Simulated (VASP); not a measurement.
# FePbO3 (Pm-3m) in VASP: single point with PBEsol+U

Aim: the single point of FePbO3 with PBEsol+U.

Everything below comes from runs of VASP 6.6.1. Logs are shortened: lines on timing, memory, paths and dates and some standing lists are left out, and cuts for length are marked.

## 1. The cell of the first run

It takes space group Pm-3m (No. 221, cubic). The conventional cell has a = 3.948 Å, b = 3.948 Å, c = 3.948 Å, α = 90.00°, β = 90.00°, γ = 90.00°. Within 2.6 Å of Fe (site symmetry m-3m) lie 6 O at 1.97 Å. Within 3.7 Å of Pb (site symmetry m-3m) lie 12 O at 2.79 Å and 8 Fe at 3.42 Å. Within 2.6 Å of O (site symmetry 4/mmm) lie 2 Fe at 1.97 Å.

## 2. Single point, PBEsol+U, collinear spin, ferromagnetic start

File INCAR:

```
PREC = Accurate
ENCUT = 700
EDIFF = 1E-6
ISMEAR = -1
SIGMA = 0.1
LREAL = F
LASPH = T
NELM = 200
ALGO = Normal
ISIF = 2
LWAVE = F
LCHARG = F
ISPIN = 2
MAGMOM = 3.5 0 0 0 0
LORBIT = 11
LMAXMIX = 4
LDAU = T
LDAUTYPE = 2
LDAUL = 2 -1 -1
LDAUU = 4 0 0
LDAUJ = 0 0 0
LDAUPRINT = 1
GGA = PS
NBANDS = 36
GGA_COMPAT = F
```

File KPOINTS:

```
regular mesh
0
Gamma
  5 5 5
```

File POSCAR:

```
FePbO3
1.0
    3.9475440000      0.0000000000      0.0000000000
    0.0000000000      3.9475440000      0.0000000000
    0.0000000000      0.0000000000      3.9475440000
Fe Pb O
1 1 3
Direct
    0.5000000000      0.5000000000      0.5000000000
    0.0000000000      0.0000000000      0.0000000000
    0.5000000000      0.5000000000      0.0000000000
    0.5000000000      0.0000000000      0.5000000000
    0.0000000000      0.5000000000      0.5000000000
```

Potentials or basis: VASP PAW PBE potentials, release 64 (Fe_sv, Pb_d, O).

Command:

```bash
cat potpaw_PBE.64/Fe_sv/POTCAR potpaw_PBE.64/Pb_d/POTCAR potpaw_PBE.64/O/POTCAR > POTCAR
mpirun -np 1 vasp_std > vasp.out
```

OUTCAR:

```text
PREC = Accurate
   ENCUT = 700
   EDIFF = 1E-6
   ISMEAR = -1
   LREAL = F
   LASPH = T
   NELM = 200
   ISIF = 2
   ISPIN = 2
   LORBIT = 11
   GGA = PS

 ion  position               nearest neighbor table
   1  0.500  0.500  0.500-   3 1.97   4 1.97   5 1.97   3 1.97   4 1.97   5 1.97
   2  0.000  0.000  0.000-   3 2.79   4 2.79   5 2.79   4 2.79   5 2.79   3 2.79   5 2.79   5 2.79
                             3 2.79   4 2.79   4 2.79   3 2.79
   3  0.500  0.500  0.000-   1 1.97   1 1.97   2 2.79   2 2.79   2 2.79   2 2.79
   4  0.500  0.000  0.500-   1 1.97   1 1.97   2 2.79   2 2.79   2 2.79   2 2.79
   5  0.000  0.500  0.500-   1 1.97   1 1.97   2 2.79   2 2.79   2 2.79   2 2.79

  LATTYP: Found a simple cubic cell.
 ALAT       =     3.9475440000

  Lattice vectors:

 A1 = (   3.9475440000,   0.0000000000,   0.0000000000)
 A2 = (   0.0000000000,   3.9475440000,   0.0000000000)
 A3 = (   0.0000000000,   0.0000000000,   3.9475440000)

Analysis of symmetry for initial positions (statically):
=====================================================================
 Subroutine PRICEL returns:
 Original cell was already a primitive cell.

 Routine SETGRP: Setting up the symmetry group for a
 simple cubic supercell.

 Subroutine GETGRP returns: Found 48 space group operations
 (whereof 48 operations were pure point group operations)
 out of a pool of 48 trial point group operations.

The static configuration has the point symmetry O_h .

Analysis of symmetry for dynamics (positions and initial velocities):
=====================================================================
 Subroutine PRICEL returns:
 Original cell was already a primitive cell.

 Routine SETGRP: Setting up the symmetry group for a
 simple cubic supercell.

 Subroutine GETGRP returns: Found 48 space group operations
 (whereof 48 operations were pure point group operations)
 out of a pool of 48 trial point group operations.

The dynamic configuration has the point symmetry O_h .

Analysis of structural, dynamic, and magnetic symmetry:
=====================================================================
 Subroutine PRICEL returns:
 Original cell was already a primitive cell.

 Routine SETGRP: Setting up the symmetry group for a
 simple cubic supercell.

 Subroutine GETGRP returns: Found 48 space group operations
 (whereof 48 operations were pure point group operations)
 out of a pool of 48 trial point group operations.

The overall configuration has the point symmetry O_h .

 Subroutine INISYM returns: Found 48 space group operations
 (whereof 48 operations are pure point group operations),
 and found     1 'primitive' translations

----------------------------------------------------------------------------------------

                                     Primitive cell

  volume of cell :      61.5150

  direct lattice vectors                    reciprocal lattice vectors
     3.947544000  0.000000000  0.000000000     0.253322066  0.000000000  0.000000000
     0.000000000  3.947544000  0.000000000     0.000000000  0.253322066  0.000000000
     0.000000000  0.000000000  3.947544000     0.000000000  0.000000000  0.253322066

  length of vectors
     3.947544000  3.947544000  3.947544000     0.253322066  0.253322066  0.253322066

  position of ions in fractional coordinates (direct lattice)
     0.500000000  0.500000000  0.500000000
     0.000000000  0.000000000  0.000000000
     0.500000000  0.500000000  0.000000000
     0.500000000  0.000000000  0.500000000
     0.000000000  0.500000000  0.500000000

  ion indices of the primitive-cell ions
   primitive index   ion index
                 1           1
                 2           2
                 3           3
[... 78 lines left out ...]
     AMIX     =   0.40;   BMIX     =  1.00
     AMIX_MAG =   1.60;   BMIX_MAG =  1.00
  volume/ion in A,a.u.               =      12.30        83.02
  Fermi-wavevector in a.u.,A,eV,Ry     =   1.507168  2.848134 30.906378  2.271555
  Thomas-Fermi vector in A             =   2.617789
   LORBIT       =     11    0 simple, 1 ext, 2 COOP (PROOUT), +10 PAW based schemes
 LDA+U is selected, type is set to LDAUTYPE =  2
   angular momentum for each species LDAUL =     2   -1   -1
   U (eV)           for each species LDAUU =   4.0  0.0  0.0
   J (eV)           for each species LDAUJ =   0.0  0.0  0.0
   GGA     = PS    functional components
   LHFCALC =     F    Hartree Fock is set to
   AEXX    =    0.0000 exact exchange contribution
   IVDW    =     0    specifies the selected vdW correction
   LEPSILON=     F    determine dielectric tensor
   LRPA    =     F    only Hartree local field effects (RPA)
 spin polarized calculation
  energy-cutoff  :      700.00
  volume of cell :       61.51
 maximum number of plane-waves:      2606
 NGX is ok and might be reduce to    36
   NGX = 17   NGY = 17   NGZ = 17

atom =   1  type =  1  l = 2

 onsite density matrix

spin component  1

  0.9244 -0.0000 -0.0000  0.0000  0.0000
 -0.0000  0.9244 -0.0000  0.0000  0.0000
 -0.0000 -0.0000  0.8374  0.0000 -0.0000
  0.0000  0.0000  0.0000  0.9244 -0.0000
  0.0000  0.0000 -0.0000 -0.0000  0.8374

spin component  2

  0.1160 -0.0000  0.0000  0.0000 -0.0000
 -0.0000  0.1160  0.0000  0.0000 -0.0000
  0.0000  0.0000  0.2021  0.0000 -0.0000
  0.0000  0.0000  0.0000  0.1160  0.0000
 -0.0000 -0.0000 -0.0000  0.0000  0.2021

 occupancies and eigenvectors

  o =  0.1160  v =  0.0000  0.0000  0.0000  0.0000  0.0000  0.0000 -1.0000  0.0000 -0.0059  0.0000      0.0000  0.0000  0.0000  0.0000  0.0000  0.0000  0.0000  0.0000  0.0000  0.0000
  o =  0.1160  v =  0.0000  0.0000  0.0000  0.0000  0.0000  1.0000  0.0000  0.0000  0.0000  0.0000      0.0000  0.0000  0.0000  0.0000  0.0000  0.0000  0.0000  0.0000  0.0000  0.0000
  o =  0.1160  v =  0.0000  0.0000  0.0000  0.0000  0.0000  0.0000  0.0059  0.0000 -1.0000 -0.0000      0.0000  0.0000  0.0000  0.0000  0.0000  0.0000  0.0000  0.0000  0.0000  0.0000
  o =  0.2021  v =  0.0000  0.0000  0.0000  0.0000  0.0000  0.0000  0.0000  1.0000 -0.0000  0.0011      0.0000  0.0000  0.0000  0.0000  0.0000  0.0000  0.0000  0.0000  0.0000  0.0000
  o =  0.2021  v =  0.0000  0.0000  0.0000  0.0000  0.0000  0.0000  0.0000 -0.0011 -0.0000  1.0000      0.0000  0.0000  0.0000  0.0000  0.0000  0.0000  0.0000  0.0000  0.0000  0.0000
  o =  0.8374  v =  0.0000  0.0000 -0.0140  0.0000 -0.9999  0.0000  0.0000  0.0000  0.0000  0.0000      0.0000  0.0000  0.0000  0.0000  0.0000  0.0000  0.0000  0.0000  0.0000  0.0000
  o =  0.8374  v =  0.0000  0.0000 -0.9999  0.0000  0.0140  0.0000  0.0000  0.0000  0.0000  0.0000      0.0000  0.0000  0.0000  0.0000  0.0000  0.0000  0.0000  0.0000  0.0000  0.0000
  o =  0.9244  v =  0.0000 -0.4090 -0.0000 -0.9125 -0.0000  0.0000  0.0000  0.0000  0.0000  0.0000      0.0000  0.0000  0.0000  0.0000  0.0000  0.0000  0.0000  0.0000  0.0000  0.0000
  o =  0.9244  v =  0.0000 -0.9125 -0.0000  0.4090 -0.0000  0.0000  0.0000  0.0000  0.0000  0.0000      0.0000  0.0000  0.0000  0.0000  0.0000  0.0000  0.0000  0.0000  0.0000  0.0000
  o =  0.9244  v =  1.0000  0.0000  0.0000  0.0000  0.0000  0.0000  0.0000  0.0000  0.0000  0.0000      0.0000  0.0000  0.0000  0.0000  0.0000  0.0000  0.0000  0.0000  0.0000  0.0000

 number of electron      48.0000021 magnetization       4.2494324

 Free energy of the ion-electron system (eV)
  ---------------------------------------------------
  ext. energy  EPLUGINS =         0.00000000
  ---------------------------------------------------
  free energy    TOTEN  =       -31.71586530 eV

  energy without entropy =      -31.64559060  energy(sigma->0) =      -31.68072795

 E-fermi :   5.9437     XC(G=0): -11.8271

 val. band max:        5.8693233630   @ k =   0.4000   0.0000   0.0000
 cond. band min:       6.1959947965   @ k =   0.4000   0.2000   0.0000
 fundamental gap:      0.3266714335
 Fermi energy:         5.9436556533

 spin component 1

 k-point     1 :       0.0000    0.0000    0.0000
  band No.  band energies     occupation
      1     -84.8762      1.00000
      2     -50.9510      1.00000
      3     -50.9510      1.00000
      4     -50.9510      1.00000
      5     -12.2277      1.00000
      6     -10.7853      1.00000
[... 379 lines left out ...]
     35      22.6944      0.00000
     36      22.6944      0.00000
 Fermi energy:         5.9436556533

 spin component 2

 k-point     1 :       0.0000    0.0000    0.0000
  band No.  band energies     occupation
      1     -80.3497      1.00000
      2     -46.5313      1.00000
      3     -46.5313      1.00000
      4     -46.5313      1.00000
      5     -12.0130      1.00000
      6     -10.4801      1.00000
[... 379 lines left out ...]
     35      22.8188      0.00000
     36      22.8188      0.00000

------------------------ aborting loop because EDIFF is reached ----------------------------------------

  FORCE on cell =-STRESS in cart. coord.  units (eV):
  Direction    XX          YY          ZZ          XY          YZ          ZX
  --------------------------------------------------------------------------------------
  -------------------------------------------------------------------------------------
  Total       -3.3430398     -3.3430398     -3.3430398      0.0000000     -0.0000000      0.0000000
  in kB      -87.0705309    -87.0705309    -87.0705309      0.0000000     -0.0000000      0.0000000
  external PRESSURE =     -87.0705309 kB  Pullay stress =       0.0000000 kB

 VOLUME and BASIS-vectors are now :
 -----------------------------------------------------------------------------
  energy-cutoff  :      700.00
  volume of cell :       61.51
      direct lattice vectors                 reciprocal lattice vectors
     3.947544000  0.000000000  0.000000000     0.253322066  0.000000000  0.000000000
     0.000000000  3.947544000  0.000000000     0.000000000  0.253322066  0.000000000
     0.000000000  0.000000000  3.947544000     0.000000000  0.000000000  0.253322066

 POSITION                                       TOTAL-FORCE (eV/Angst)
 -----------------------------------------------------------------------------------
      1.97377      1.97377      1.97377         0.000000      0.000000      0.000000
      0.00000      0.00000      0.00000         0.000000      0.000000      0.000000
      1.97377      1.97377      0.00000         0.000000      0.000000      0.000000
      1.97377      0.00000      1.97377         0.000000      0.000000      0.000000
      0.00000      1.97377      1.97377         0.000000      0.000000      0.000000
 -----------------------------------------------------------------------------------
    total drift:                                0.000000      0.000000      0.000000

  FREE ENERGIE OF THE ION-ELECTRON SYSTEM (eV)
  ---------------------------------------------------
  free  energy   TOTEN  =       -31.7158652975 eV

  energy  without entropy=      -31.6455906046  energy(sigma->0) =      -31.68072795

 total charge

# of ion       s       p       d       tot
------------------------------------------
    1        2.151   6.052   5.178  13.380
    2        1.504   0.349   9.860  11.712
    3        1.566   3.362   0.000   4.929
    4        1.566   3.362   0.000   4.929
    5        1.566   3.362   0.000   4.929
--------------------------------------------------
tot          8.354  16.487  15.038  39.878

 magnetization (x)

# of ion       s       p       d       tot
------------------------------------------
    1        0.017   0.015   3.689   3.720
    2        0.001   0.007   0.001   0.009
    3        0.012   0.090   0.000   0.102
    4        0.012   0.090   0.000   0.102
    5        0.012   0.090   0.000   0.102
--------------------------------------------------
tot          0.053   0.293   3.690   4.035
```

It took 78 s on 1 thread of Intel Xeon Platinum 8259CL at 2.50GHz (Skylake/Cascade Lake), shared host; peak memory 0.27 GiB.

Results:

| Quantity | Value |
| --- | --- |
| Free energy | -31.7159 eV |
| Pressure | -8.7 GPa |
| Net moment | 4.25 μB per cell |
| Site moments | Fe +3.72; Pb +0.01; O +0.10 μB |
| Valence electrons inside the program's atomic spheres | Fe 13.38; Pb 11.71; O 4.93 |

Levels at points of the mesh, in eV from the Fermi level:
Spin up:
| k point | band 22 | band 23 | band 24 | band 25 | band 26 | band 27 | band 28 | band 29 | band 30 | band 31 |
| --- | --- | --- | --- | --- | --- | --- | --- | --- | --- | --- |
| (0.00, 0.00, 0.00) | -1.40 | -1.40 | -1.40 | -1.18 | -1.18 | -1.18 | 7.70 | 7.70 | 7.70 | 8.18 |
Spin down:
```csv
k point,band 19,band 20,band 21,band 22,band 23,band 24,band 25,band 26
"(0.00, 0.00, 0.00)",-1.11,-1.03,-1.03,-1.03,0.97,0.97,0.97,1.70
```

Eigenvalues of the final occupation matrices:
| site | spin | trace | eigenvalues |
| --- | --- | --- | --- |
| site 1 d | 1 | 4.45 | 0.84 0.84 0.92 0.92 0.92 |
| site 1 d | 2 | 0.75 | 0.12 0.12 0.12 0.20 0.20 |

Caveat: the cell stands under tension; the PAW data sets were made with another functional, which shifts forces and pressure a little; spin-orbit coupling is left out, which moves the levels of the heavy elements; a cell with one magnetic atom can't hold antiferromagnetic order, which such compounds often take. The state reached can hang on the start; a lower one may exist.
